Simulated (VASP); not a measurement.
# NaSe (Fm-3m) in VASP: single point with PBEsol

Aim: the single point of NaSe with PBEsol.

Program: VASP 6.6.1. These are calculated values, not measurements. Logs are shortened: lines on timing, memory, paths and dates and some standing lists are left out, and cuts for length are marked.

## Step 1: The cell of the first run

It takes space group Fm-3m (No. 225, cubic). Conventional cell: a = 5.987 Å, b = 5.987 Å, c = 5.987 Å, α = 90.00°, β = 90.00°, γ = 90.00°. Na (site symmetry m-3m) has 6 Se at 2.99 Å within 3.9 Å. Within 3.9 Å of Se (site symmetry m-3m) lie 6 Na at 2.99 Å.

## Step 2: Single point, PBEsol

The input, INCAR:

```
SYSTEM = NaSe
  ALGO = Normal
  EDIFF = 1E-6
  ENCUT = 500
  GGA = PS
  GGA_COMPAT = .FALSE.
  ISIF = 2
  ISMEAR = 1
  LASPH = .TRUE.
  LCHARG = .FALSE.
  LREAL = .FALSE.
  LWAVE = .FALSE.
  NBANDS = 14
  NELM = 120
  PREC = Accurate
  SIGMA = 0.05
```

The input, KPOINTS:

```
k-points
0
G
  10 10 10
  0 0 0
```

The input, POSCAR:

```
NaSe
1.0
    0.0000000000      2.9932610000      2.9932610000
    2.9932610000      0.0000000000      2.9932610000
    2.9932610000      2.9932610000      0.0000000000
Na Se
1 1
Direct
    0.0000000000      0.0000000000      0.0000000000
    0.5000000000      0.5000000000      0.5000000000
```

Potentials or basis: VASP PAW PBE potentials, release 64 (Na_pv, Se).

On the command line:

```sh
cat potpaw_PBE.64/Na_pv/POTCAR potpaw_PBE.64/Se/POTCAR > POTCAR
mpirun -np 1 vasp_std > vasp.out
```

OUTCAR:

```text
SYSTEM = NaSe
   EDIFF = 1E-6
   ENCUT = 500
   GGA = PS
   ISIF = 2
   ISMEAR = 1
   LASPH = .TRUE.
   LREAL = .FALSE.
   NELM = 120
   PREC = Accurate

 ion  position               nearest neighbor table
   1  0.000  0.000  0.000-
   2  0.500  0.500  0.500-

  LATTYP: Found a face centered cubic cell.
 ALAT       =     5.9865220000

  Lattice vectors:

 A1 = (   0.0000000000,   2.9932610000,   2.9932610000)
 A2 = (   2.9932610000,   0.0000000000,   2.9932610000)
 A3 = (   2.9932610000,   2.9932610000,   0.0000000000)

Analysis of symmetry for initial positions (statically):
=====================================================================
 Subroutine PRICEL returns:
 Original cell was already a primitive cell.

 Routine SETGRP: Setting up the symmetry group for a
 face centered cubic supercell.

 Subroutine GETGRP returns: Found 48 space group operations
 (whereof 48 operations were pure point group operations)
 out of a pool of 48 trial point group operations.

The static configuration has the point symmetry O_h .

Analysis of symmetry for dynamics (positions and initial velocities):
=====================================================================
 Subroutine PRICEL returns:
 Original cell was already a primitive cell.

 Routine SETGRP: Setting up the symmetry group for a
 face centered cubic supercell.

 Subroutine GETGRP returns: Found 48 space group operations
 (whereof 48 operations were pure point group operations)
 out of a pool of 48 trial point group operations.

The dynamic configuration has the point symmetry O_h .

 Subroutine INISYM returns: Found 48 space group operations
 (whereof 48 operations are pure point group operations),
 and found     1 'primitive' translations

----------------------------------------------------------------------------------------

                                     Primitive cell

  volume of cell :      53.6369

  direct lattice vectors                    reciprocal lattice vectors
     0.000000000  2.993261000  2.993261000    -0.167041898  0.167041898  0.167041898
     2.993261000  0.000000000  2.993261000     0.167041898 -0.167041898  0.167041898
     2.993261000  2.993261000  0.000000000     0.167041898  0.167041898 -0.167041898

[... 88 lines left out ...]
   NFREE  =      0    steps in history (QN), initial steepest desc. (CG)
   ISIF   =      2    stress and relaxation
   ISYM   =      2    0-nonsym 1-usesym 2-fastsym
   POTIM  = 0.5000    time-step for ionic-motion
   TEBEG  =    0.0;   TEEND  =   0.0 temperature during run
   PSTRESS=    0.0 pullay stress
   NELECT =      13.0000    total number of electrons
   NUPDOWN=      -1.0000    fix difference up-down
   EMIN   =  10.00;   EMAX   =-10.00  energy-range for DOS
   EFERMI =   0.00;   METHOD = LEGACY
   ISMEAR =     1;   SIGMA  =   0.05  broadening in eV -4-tet -1-fermi 0-gaus
   EFERMI_NEDOS =   21; number of points for ismear=-14 and -15
   IALGO  =     38    algorithm
   IMIX   =      4    mixing-type and parameters
     AMIX     =   0.40;   BMIX     =  1.00
     AMIX_MAG =   1.60;   BMIX_MAG =  1.00
  volume/ion in A,a.u.               =      26.82       180.98
  Fermi-wavevector in a.u.,A,eV,Ry     =   1.020708  1.928858 14.175149  1.041844
  Thomas-Fermi vector in A             =   2.154292
   LORBIT       =      0    0 simple, 1 ext, 2 COOP (PROOUT), +10 PAW based schemes
   GGA     = PS    functional components
   LHFCALC =     F    Hartree Fock is set to
   AEXX    =    0.0000 exact exchange contribution
   IVDW    =     0    specifies the selected vdW correction
   LEPSILON=     F    determine dielectric tensor
   LRPA    =     F    only Hartree local field effects (RPA)
 non-spin polarized calculation
 Methfessel and Paxton  Order N= 1 SIGMA  =   0.05
  energy-cutoff  :      500.00
  volume of cell :       53.64
 maximum number of plane-waves:      1380
   NGX = 15   NGY = 15   NGZ = 15

 number of electron      13.0000003 magnetization

 Free energy of the ion-electron system (eV)
  ---------------------------------------------------
  ext. energy  EPLUGINS =         0.00000000
  ---------------------------------------------------
  free energy    TOTEN  =        -5.93987470 eV

  energy without entropy =       -5.94001742  energy(sigma->0) =       -5.93992227

 E-fermi :  -0.0710     XC(G=0):  -8.2538

 val. band max:       -0.0839025560   @ k =   0.4000   0.1000   0.0000
 cond. band min:      -0.0533947887   @ k =   0.1000   0.1000   0.0000
 fundamental gap:      0.0305077674
 Fermi energy:        -0.0709664846

 k-point     1 :       0.0000    0.0000    0.0000
  band No.  band energies     occupation
      1     -22.0443      2.00000
      2     -22.0443      2.00000
      3     -22.0443      2.00000
      4     -11.4611      2.00000
      5       0.3889     -0.00000
      6       0.3889     -0.00000
      7       0.3889     -0.00000
      8       3.6804      0.00000
      9       8.6498      0.00000
     10       8.6498      0.00000
     11       8.6498      0.00000
     12      10.9552      0.00000
     13      10.9552      0.00000
     14      11.3773      0.00000
[... 377 lines left out ...]
      1     -22.0542      2.00000
      2     -22.0482      2.00000
      3     -22.0478      2.00000
      4     -11.0163      2.00000
      5      -1.7351      2.00000
      6      -0.4692      2.00000
      7      -0.3411      2.00000
      8       5.7776      0.00000
      9       6.3037      0.00000
     10       8.7963      0.00000
     11      10.7911      0.00000
     12      11.5615      0.00000
     13      13.0595      0.00000
     14      15.7564      0.00000

 [... further k-points ...]

------------------------ aborting loop because EDIFF is reached ----------------------------------------

  FORCE on cell =-STRESS in cart. coord.  units (eV):
  Direction    XX          YY          ZZ          XY          YZ          ZX
  --------------------------------------------------------------------------------------
  -------------------------------------------------------------------------------------
  Total       -0.5988350     -0.5988350     -0.5988350     -0.0000000     -0.0000000      0.0000000
  in kB      -17.8876798    -17.8876798    -17.8876798     -0.0000000     -0.0000000      0.0000000
  external PRESSURE =     -17.8876798 kB  Pullay stress =       0.0000000 kB

 VOLUME and BASIS-vectors are now :
 -----------------------------------------------------------------------------
  energy-cutoff  :      500.00
  volume of cell :       53.64
      direct lattice vectors                 reciprocal lattice vectors
     0.000000000  2.993261000  2.993261000    -0.167041898  0.167041898  0.167041898
     2.993261000  0.000000000  2.993261000     0.167041898 -0.167041898  0.167041898
     2.993261000  2.993261000  0.000000000     0.167041898  0.167041898 -0.167041898

 POSITION                                       TOTAL-FORCE (eV/Angst)
 -----------------------------------------------------------------------------------
      0.00000      0.00000      0.00000        -0.000000      0.000000      0.000000
      2.99326      2.99326      2.99326         0.000000     -0.000000     -0.000000
 -----------------------------------------------------------------------------------
    total drift:                                0.000000     -0.000000     -0.000000

  FREE ENERGIE OF THE ION-ELECTRON SYSTEM (eV)
  ---------------------------------------------------
  free  energy   TOTEN  =        -5.9398747024 eV

  energy  without entropy=       -5.9400174176  energy(sigma->0) =       -5.93992227
```

OSZICAR:

```text
N       E                     dE             d eps       ncg     rms          rms(c)
DAV:   1     0.736168795248E+02    0.73617E+02   -0.59619E+03  1322   0.801E+02
DAV:   2    -0.624049337246E+00   -0.74241E+02   -0.70594E+02  1436   0.221E+02
DAV:   3    -0.589620960672E+01   -0.52722E+01   -0.51794E+01  1658   0.557E+01
DAV:   4    -0.597445326913E+01   -0.78244E-01   -0.78212E-01  1460   0.716E+00
DAV:   5    -0.597543161740E+01   -0.97835E-03   -0.97831E-03  1688   0.851E-01    0.112E+00
DAV:   6    -0.594533823382E+01    0.30093E-01   -0.28678E-02  1608   0.153E+00    0.692E-01
DAV:   7    -0.593972644408E+01    0.56118E-02   -0.23420E-02  1804   0.112E+00    0.257E-01
DAV:   8    -0.593989561390E+01   -0.16917E-03   -0.17223E-03  1562   0.417E-01    0.699E-02
DAV:   9    -0.593987139336E+01    0.24221E-04   -0.63143E-05  1616   0.955E-02    0.283E-02
DAV:  10    -0.593987484152E+01   -0.34482E-05   -0.92061E-06  1646   0.329E-02    0.447E-03
DAV:  11    -0.593987470241E+01    0.13911E-06   -0.57100E-07  1090   0.975E-03
   1 F= -.59398747E+01 E0= -.59399223E+01  d E =0.142715E-03
```

stdout:

```text
POSCAR found type information on POSCAR NaSe
 POSCAR found :  2 types and       2 ions
 scaLAPACK will be used
 -----------------------------------------------------------------------------
|                                                                             |
|                                                                             |
|     You enforced a specific xc type in the INCAR file but a different       |
|     I HOPE YOU KNOW WHAT YOU ARE DOING!                                     |
|                                                                             |
 -----------------------------------------------------------------------------

 LDA part: xc-table for (Slater+PW92), standard interpolation
 POSCAR, INCAR and KPOINTS ok, starting setup
 FFT: planning ... GRIDC
 FFT: planning ... GRID_SOFT
 FFT: planning ... GRID
 WAVECAR not read
 entering main loop
```

Run time: 21 s. Hardware: 1 thread of Intel Xeon 8481C, shared host; peak memory 0.19 GiB.

Results:

| Property | Result |
| --- | --- |
| Free energy | -5.9399 eV |
| Pressure | -1.8 GPa |
| Band gap on the k mesh | zero (an odd number of electrons rules out a gap without spin polarisation) |

Caveat: the PAW data sets were made with another functional, which shifts forces and pressure a little; an odd number of electrons without spin polarisation forces a metal; a magnetic or distorted state may lie lower.

The gap in the log of VASP goes by the Fermi energy; the results here count the filled bands.